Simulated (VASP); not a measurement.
# NaWO3 (Pm-3m) in VASP: notebook, part 2 of 2

VASP 6.6.1. The steps go on from the part before.

## Step 3: Relaxation of cell and atoms, PBEsol

This run uses another cell than the first one, of 11.50 Å³/atom, 0.988 times its volume.

INCAR

```
  PREC = Accurate
  ENCUT = 600
  EDIFF = 1E-6
  ISMEAR = 0
  SIGMA = 0.1
  LREAL = False
  LASPH = True
  NELM = 100
  ALGO = Normal
  ISIF = 3
  LWAVE = False
  LCHARG = False
  GGA = PS
  IBRION = 2
  NSW = 100
  EDIFFG = -0.01
```

KPOINTS

```
regular mesh
0
Gamma
  10 10 10
```

POSCAR

```
NaWO3
1.0
    3.8600000000      0.0000000000      0.0000000000
    0.0000000000      3.8600000000      0.0000000000
    0.0000000000      0.0000000000      3.8600000000
Na W O
1 1 3
Direct
    0.0000000000      0.0000000000      0.0000000000
    0.5000000000      0.5000000000      0.5000000000
    0.5000000000      0.5000000000      0.0000000000
    0.0000000000      0.5000000000      0.5000000000
    0.5000000000      0.0000000000      0.5000000000
```

Potentials or basis: VASP PAW PBE potentials, release 64 (Na_pv, W_sv, O).

The run is started by

```
cat potpaw_PBE.64/Na_pv/POTCAR potpaw_PBE.64/W_sv/POTCAR potpaw_PBE.64/O/POTCAR > POTCAR
mpirun -np 1 vasp_std > vasp.out
```

OUTCAR:

```text
PREC = Accurate
   ENCUT = 600
   EDIFF = 1E-6
   ISMEAR = 0
   LREAL = False
   LASPH = True
   NELM = 100
   ISIF = 3
   GGA = PS
   IBRION = 2
   NSW = 100
   EDIFFG = -0.01

 ion  position               nearest neighbor table
   1  0.000  0.000  0.000-
   2  0.500  0.500  0.500-   3 1.93   4 1.93   5 1.93   3 1.93   5 1.93   4 1.93
   3  0.500  0.500  0.000-   2 1.93   2 1.93
   4  0.000  0.500  0.500-   2 1.93   2 1.93
   5  0.500  0.000  0.500-   2 1.93   2 1.93

  LATTYP: Found a simple cubic cell.
 ALAT       =     3.8600000000

  Lattice vectors:

 A1 = (   3.8600000000,   0.0000000000,   0.0000000000)
 A2 = (   0.0000000000,   3.8600000000,   0.0000000000)
 A3 = (   0.0000000000,   0.0000000000,   3.8600000000)

Analysis of symmetry for initial positions (statically):
=====================================================================
 Subroutine PRICEL returns:
 Original cell was already a primitive cell.

 Routine SETGRP: Setting up the symmetry group for a
 simple cubic supercell.

 Subroutine GETGRP returns: Found 48 space group operations
 (whereof 48 operations were pure point group operations)
 out of a pool of 48 trial point group operations.

The static configuration has the point symmetry O_h .

Analysis of symmetry for dynamics (positions and initial velocities):
=====================================================================
 Subroutine PRICEL returns:
 Original cell was already a primitive cell.

 Routine SETGRP: Setting up the symmetry group for a
 simple cubic supercell.

 Subroutine GETGRP returns: Found 48 space group operations
 (whereof 48 operations were pure point group operations)
 out of a pool of 48 trial point group operations.

The dynamic configuration has the point symmetry O_h .

 Subroutine INISYM returns: Found 48 space group operations
[... 124 lines left out ...]
  volume/ion in A,a.u.               =      11.50        77.62
  Fermi-wavevector in a.u.,A,eV,Ry     =   1.438277  2.717949 28.145548  2.068639
  Thomas-Fermi vector in A             =   2.557261
   LORBIT       =      0    0 simple, 1 ext, 2 COOP (PROOUT), +10 PAW based schemes
   GGA     = PS    functional components
   LHFCALC =     F    Hartree Fock is set to
   AEXX    =    0.0000 exact exchange contribution
   IVDW    =     0    specifies the selected vdW correction
   LEPSILON=     F    determine dielectric tensor
   LRPA    =     F    only Hartree local field effects (RPA)
 conjugate gradient relaxation of ions
 non-spin polarized calculation
 Gauss-broadening in eV      SIGMA  =   0.10
  energy-cutoff  :      600.00
  volume of cell :       57.51
 maximum number of plane-waves:      1938
 NGX is ok and might be reduce to    32
   NGX = 15   NGY = 15   NGZ = 15

--------------------------------------- Ionic step        1  -------------------------------------------

 number of electron      38.9999992 magnetization

 Free energy of the ion-electron system (eV)
  ---------------------------------------------------
  ext. energy  EPLUGINS =         0.00000000
  ---------------------------------------------------
  free energy    TOTEN  =       -41.60989018 eV

  energy without entropy =      -41.59800258  energy(sigma->0) =      -41.60394638

------------------------ aborting loop because EDIFF is reached ----------------------------------------

  FORCE on cell =-STRESS in cart. coord.  units (eV):
  Direction    XX          YY          ZZ          XY          YZ          ZX
  --------------------------------------------------------------------------------------
  -------------------------------------------------------------------------------------
  Total        1.4722611      1.4722611      1.4722611      0.0000000      0.0000000      0.0000000
  in kB       41.0141299     41.0141299     41.0141299      0.0000000      0.0000000      0.0000000
  external PRESSURE =      41.0141299 kB  Pullay stress =       0.0000000 kB
[... 65 lines left out ...]
--------------------------------------- Ionic step        3  -------------------------------------------

 number of electron      38.9999992 magnetization

 Free energy of the ion-electron system (eV)
  ---------------------------------------------------
  ext. energy  EPLUGINS =         0.00000000
  ---------------------------------------------------
  free energy    TOTEN  =       -41.62283105 eV

  energy without entropy =      -41.61077510  energy(sigma->0) =      -41.61680307

 E-fermi :   5.8309     XC(G=0): -10.9812

 val. band max:        5.8109134800   @ k =   0.2000   0.1000   0.0000
 cond. band min:       5.8332550062   @ k =   0.3000   0.2000   0.1000
 fundamental gap:      0.0223415262
 Fermi energy:         5.8309231869

 k-point     1 :       0.0000    0.0000    0.0000
  band No.  band energies     occupation
      1     -70.2493      2.00000
      2     -34.5174      2.00000
      3     -34.5174      2.00000
      4     -34.5174      2.00000
      5     -18.4829      2.00000
      6     -18.4829      2.00000
[... 613 lines left out ...]
     22       6.6983      0.00000
     23       9.8317      0.00000

 [... further k-points ...]
[... 5 lines left out ...]
  --------------------------------------------------------------------------------------
  -------------------------------------------------------------------------------------
  Total       -0.0035417     -0.0035417     -0.0035417      0.0000000     -0.0000000     -0.0000000
  in kB       -0.0969254     -0.0969254     -0.0969254      0.0000000     -0.0000000     -0.0000000
  external PRESSURE =      -0.0969254 kB  Pullay stress =       0.0000000 kB
[... 20 lines left out ...]
  FREE ENERGIE OF THE ION-ELECTRON SYSTEM (eV)
  ---------------------------------------------------
  free  energy   TOTEN  =       -41.6228310490 eV

  energy  without entropy=      -41.6107750977  energy(sigma->0) =      -41.61680307

 reached required accuracy - stopping structural energy minimisation
```

CONTCAR:

```text
NaWO3
   1.00000000000000
     3.8829618549969007    0.0000000000000000    0.0000000000000000
     0.0000000000000000    3.8829618549969007    0.0000000000000000
    -0.0000000000000000    0.0000000000000000    3.8829618549969007
  Na              W               O
     1     1     3
Direct
     0.0000000000000000    0.0000000000000000    0.0000000000000000
     0.5000000000000000    0.5000000000000000    0.5000000000000000
     0.5000000000000000    0.5000000000000000    0.0000000000000000
     0.0000000000000000    0.5000000000000000    0.5000000000000000
     0.5000000000000000    0.0000000000000000    0.5000000000000000

  0.00000000E+00  0.00000000E+00  0.00000000E+00
  0.00000000E+00  0.00000000E+00  0.00000000E+00
  0.00000000E+00  0.00000000E+00  0.00000000E+00
  0.00000000E+00  0.00000000E+00  0.00000000E+00
  0.00000000E+00  0.00000000E+00  0.00000000E+00
```

Run time: 70 s. Hardware: 1 thread of AMD EPYC 9R45 (Zen 5), shared host; peak memory 0.21 GiB.

What came out:

```
Free energy                            : -41.6228 eV
Relaxed volume                         : 11.71 Å³/atom
Relaxed cell                           : a = 3.883 Å, b = 3.883 Å, c = 3.883 Å, α = 90.00°, β = 90.00°, γ = 90.00°
Space group after relaxing (to 0.05 Å) : Pm-3m (No. 221)
Energy gained by relaxing              : 2.6 meV/atom
Ionic steps                            : 3
Pressure after relaxing                : 0.0 GPa
Band gap on the k mesh                 : none (metal or under the smearing width)
```

The path:
| step | energy change (eV) | largest force (eV/Å) | pressure (GPa) | volume (Å³) |
| --- | --- | --- | --- | --- |
| 1 | 0.0000 | 0.0000 | 4.10 | 57.51 |
| 2 | 0.0113 | 0.0000 | -5.21 | 60.00 |
| 3 | -0.0129 | 0.0000 | -0.01 | 58.54 |

Final structure:
```
CELL_PARAMETERS angstrom
3.88296 0.00000 0.00000
0.00000 3.88296 0.00000
0.00000 0.00000 3.88296
ATOMIC_POSITIONS crystal
Na 0.00000 0.00000 0.00000
W 0.50000 0.50000 0.50000
O 0.50000 0.50000 0.00000
O 0.00000 0.50000 0.50000
O 0.50000 0.00000 0.50000
```

Caveat: the PAW data sets were made with another functional, which shifts forces and pressure a little; an odd number of electrons without spin polarisation forces a metal; a magnetic or distorted state may lie lower.

## Step 4: Single point, PBEsol

This run uses another cell than the first one, of 11.50 Å³/atom, 0.988 times its volume.

INCAR

```
SYSTEM = NaWO3
PREC = Accurate ; ENCUT = 520
EDIFF = 1E-6 ; ISMEAR = 0
SIGMA = 0.1 ; LREAL = .False.
LASPH = .True. ; NELM = 100
ALGO = Normal ; ISIF = 2
LWAVE = .False. ; LCHARG = .False.
GGA = PS ; NBANDS = 28
```

KPOINTS

```
regular mesh
0
Gamma
  6 6 6
  0 0 0
```

POSCAR is that of step 3.

Potentials or basis: VASP PAW PBE potentials, release 64 (Na_pv, W_sv, O).

The run is started by

```
cat potpaw_PBE.64/Na_pv/POTCAR potpaw_PBE.64/W_sv/POTCAR potpaw_PBE.64/O/POTCAR > POTCAR
mpirun -np 1 vasp_std > vasp.out
```

OUTCAR:

```text
SYSTEM = NaWO3
   PREC = Accurate
   ENCUT = 520
   EDIFF = 1E-6
   ISMEAR = 0
   LREAL = .False.
   LASPH = .True.
   NELM = 100
   ISIF = 2
   GGA = PS

 ion  position               nearest neighbor table
   1  0.000  0.000  0.000-
   2  0.500  0.500  0.500-   3 1.93   4 1.93   5 1.93   3 1.93   5 1.93   4 1.93
   3  0.500  0.500  0.000-   2 1.93   2 1.93
   4  0.000  0.500  0.500-   2 1.93   2 1.93
   5  0.500  0.000  0.500-   2 1.93   2 1.93

  LATTYP: Found a simple cubic cell.
 ALAT       =     3.8600000000

  Lattice vectors:

 A1 = (   3.8600000000,   0.0000000000,   0.0000000000)
 A2 = (   0.0000000000,   3.8600000000,   0.0000000000)
 A3 = (   0.0000000000,   0.0000000000,   3.8600000000)

Analysis of symmetry for initial positions (statically):
=====================================================================
 Subroutine PRICEL returns:
 Original cell was already a primitive cell.

 Routine SETGRP: Setting up the symmetry group for a
 simple cubic supercell.

 Subroutine GETGRP returns: Found 48 space group operations
 (whereof 48 operations were pure point group operations)
 out of a pool of 48 trial point group operations.

The static configuration has the point symmetry O_h .

Analysis of symmetry for dynamics (positions and initial velocities):
=====================================================================
 Subroutine PRICEL returns:
 Original cell was already a primitive cell.

 Routine SETGRP: Setting up the symmetry group for a
 simple cubic supercell.

 Subroutine GETGRP returns: Found 48 space group operations
 (whereof 48 operations were pure point group operations)
 out of a pool of 48 trial point group operations.

The dynamic configuration has the point symmetry O_h .

 Subroutine INISYM returns: Found 48 space group operations
[... 115 lines left out ...]
   IALGO  =     38    algorithm
   IMIX   =      4    mixing-type and parameters
     AMIX     =   0.40;   BMIX     =  1.00
     AMIX_MAG =   1.60;   BMIX_MAG =  1.00
  volume/ion in A,a.u.               =      11.50        77.62
  Fermi-wavevector in a.u.,A,eV,Ry     =   1.438277  2.717949 28.145548  2.068639
  Thomas-Fermi vector in A             =   2.557261
   LORBIT       =      0    0 simple, 1 ext, 2 COOP (PROOUT), +10 PAW based schemes
   GGA     = PS    functional components
   LHFCALC =     F    Hartree Fock is set to
   AEXX    =    0.0000 exact exchange contribution
   IVDW    =     0    specifies the selected vdW correction
   LEPSILON=     F    determine dielectric tensor
   LRPA    =     F    only Hartree local field effects (RPA)
 non-spin polarized calculation
 Gauss-broadening in eV      SIGMA  =   0.10
  energy-cutoff  :      520.00
  volume of cell :       57.51
 maximum number of plane-waves:      1596
 NGX is ok and might be reduce to    30
   NGX = 15   NGY = 15   NGZ = 15

 number of electron      39.0000041 magnetization

 Free energy of the ion-electron system (eV)
  ---------------------------------------------------
  ext. energy  EPLUGINS =         0.00000000
  ---------------------------------------------------
  free energy    TOTEN  =       -41.60031627 eV

  energy without entropy =      -41.59082050  energy(sigma->0) =      -41.59556839

 E-fermi :   6.0678     XC(G=0): -11.0750

 val. band max:        5.9323717668   @ k =   0.1667   0.1667   0.1667
 cond. band min:       6.0965870179   @ k =   0.1667   0.1667   0.0000
 fundamental gap:      0.1642152511
 Fermi energy:         6.0678278419

 k-point     1 :       0.0000    0.0000    0.0000
  band No.  band energies     occupation
      1     -70.0095      2.00000
      2     -34.3045      2.00000
      3     -34.3045      2.00000
      4     -34.3045      2.00000
      5     -18.3171      2.00000
      6     -18.3171      2.00000
[... 609 lines left out ...]
     27      16.0075      0.00000
     28      16.0075      0.00000

------------------------ aborting loop because EDIFF is reached ----------------------------------------

  FORCE on cell =-STRESS in cart. coord.  units (eV):
  Direction    XX          YY          ZZ          XY          YZ          ZX
  --------------------------------------------------------------------------------------
  -------------------------------------------------------------------------------------
  Total        1.5356934      1.5356934      1.5356934     -0.0000000      0.0000000     -0.0000000
  in kB       42.7812227     42.7812227     42.7812227     -0.0000000      0.0000000     -0.0000000
  external PRESSURE =      42.7812227 kB  Pullay stress =       0.0000000 kB

 VOLUME and BASIS-vectors are now :
 -----------------------------------------------------------------------------
  energy-cutoff  :      520.00
  volume of cell :       57.51
      direct lattice vectors                 reciprocal lattice vectors
     3.860000000  0.000000000  0.000000000     0.259067358  0.000000000  0.000000000
     0.000000000  3.860000000  0.000000000     0.000000000  0.259067358  0.000000000
     0.000000000  0.000000000  3.860000000     0.000000000  0.000000000  0.259067358

 POSITION                                       TOTAL-FORCE (eV/Angst)
 -----------------------------------------------------------------------------------
      0.00000      0.00000      0.00000         0.000000      0.000000      0.000000
      1.93000      1.93000      1.93000         0.000000      0.000000      0.000000
      1.93000      1.93000      0.00000         0.000000      0.000000      0.000000
      0.00000      1.93000      1.93000         0.000000      0.000000      0.000000
      1.93000      0.00000      1.93000         0.000000      0.000000      0.000000
 -----------------------------------------------------------------------------------
    total drift:                                0.000000      0.000000     -0.000000

  FREE ENERGIE OF THE ION-ELECTRON SYSTEM (eV)
  ---------------------------------------------------
  free  energy   TOTEN  =       -41.6003162739 eV

  energy  without entropy=      -41.5908204996  energy(sigma->0) =      -41.59556839
```

OSZICAR:

```text
N       E                     dE             d eps       ncg     rms          rms(c)
DAV:   1     0.444423170411E+03    0.44442E+03   -0.21826E+04  1184   0.161E+03
DAV:   2    -0.983083465573E+01   -0.45425E+03   -0.43727E+03  1212   0.486E+02
DAV:   3    -0.474886398338E+02   -0.37658E+02   -0.37229E+02  1308   0.137E+02
DAV:   4    -0.482929072286E+02   -0.80427E+00   -0.79899E+00  1332   0.212E+01
DAV:   5    -0.483024752415E+02   -0.95680E-02   -0.95669E-02  1284   0.248E+00    0.445E+01
DAV:   6    -0.418650186172E+02    0.64375E+01   -0.22619E+01  1292   0.420E+01    0.129E+01
DAV:   7    -0.416762573133E+02    0.18876E+00   -0.14026E+00  1232   0.866E+00    0.114E+01
DAV:   8    -0.416249520986E+02    0.51305E-01   -0.29174E-01  1292   0.533E+00    0.506E+00
DAV:   9    -0.416047825030E+02    0.20170E-01   -0.22258E-02  1240   0.141E+00    0.175E+00
DAV:  10    -0.416003765698E+02    0.44059E-02   -0.18029E-02  1276   0.103E+00    0.113E-01
DAV:  11    -0.416003712147E+02    0.53551E-05   -0.70014E-04  1364   0.221E-01    0.161E-01
DAV:  12    -0.416003232851E+02    0.47930E-04   -0.15917E-04  1300   0.113E-01    0.988E-02
DAV:  13    -0.416003160937E+02    0.71913E-05   -0.30797E-05  1356   0.479E-02    0.120E-02
DAV:  14    -0.416003162739E+02   -0.18021E-06   -0.21028E-06  1100   0.119E-02
   1 F= -.41600316E+02 E0= -.41595568E+02  d E =-.949577E-02
```

stdout:

```text
POSCAR found type information on POSCAR NaW O
 POSCAR found :  3 types and       5 ions
 scaLAPACK will be used
 -----------------------------------------------------------------------------
|                                                                             |
|                                                                             |
|     You enforced a specific xc type in the INCAR file but a different       |
|     I HOPE YOU KNOW WHAT YOU ARE DOING!                                     |
|                                                                             |
 -----------------------------------------------------------------------------

 LDA part: xc-table for (Slater+PW92), standard interpolation
 POSCAR, INCAR and KPOINTS ok, starting setup
 FFT: planning ... GRIDC
 FFT: planning ... GRID_SOFT
 FFT: planning ... GRID
 WAVECAR not read
 entering main loop
```

Run time: 13 s. Hardware: 1 thread of AMD EPYC 9R45 (Zen 5), shared host; peak memory 0.15 GiB.

What came out:

| Quantity | Value |
| --- | --- |
| Free energy | -41.6003 eV |
| Pressure | 4.3 GPa |
| Band gap on the k mesh | none (metal or under the smearing width) |

Levels at points of the mesh, in eV from the Fermi level:
| k point | band 15 | band 16 | band 17 | band 18 | band 19 | band 20 | band 21 | band 22 | band 23 | band 24 |
| --- | --- | --- | --- | --- | --- | --- | --- | --- | --- | --- |
| (0.00, 0.00, 0.00) | -4.08 | -4.08 | -3.75 | -3.75 | -3.75 | -1.50 | -1.50 | -1.50 | 2.27 | 3.44 |
| (0.50, 0.00, 0.00) | -5.45 | -5.45 | -4.48 | -3.84 | -3.84 | -1.41 | 1.74 | 1.74 | 3.45 | 5.10 |
| (0.50, 0.50, 0.00) | -6.15 | -4.94 | -4.94 | -4.80 | -2.89 | 1.77 | 1.77 | 3.11 | 4.68 | 6.81 |
| (0.50, 0.50, 0.50) | -8.10 | -8.10 | -2.87 | -2.87 | -2.87 | 3.15 | 3.15 | 3.15 | 4.86 | 9.16 |

Caveat: the PAW data sets were made with another functional, which shifts forces and pressure a little; an odd number of electrons without spin polarisation forces a metal; a magnetic or distorted state may lie lower. Spin-orbit coupling is left out, which matters for the levels of W.

## Step 5: Summary

| task | cell | k mesh | cutoff (eV) | gap on the mesh (eV) | pressure (GPa) |
| --- | --- | --- | --- | --- | --- |
| single point | Pm-3m, 11.64 Å³/atom | 10 × 10 × 10 | 520 | none | 1.5 |
| relaxation of cell and atoms | relaxed | 10 × 10 × 10 | 600 | none | 0.0 |
| single point | Pm-3m, 11.5 Å³/atom | 6 × 6 × 6 | 520 | none | 4.3 |

Alike in all rows: level PBEsol; potentials or basis VASP PAW PBE potentials, release 64 (Na_pv, W_sv, O); no spin polarisation; smearing gaussian 0.1 eV.

Caveats: the PAW data sets were made with another functional, which shifts forces and pressure a little; an odd number of electrons without spin polarisation forces a metal; a magnetic or distorted state may lie lower.

Absolute energies hang on the potentials; compare differences alone.
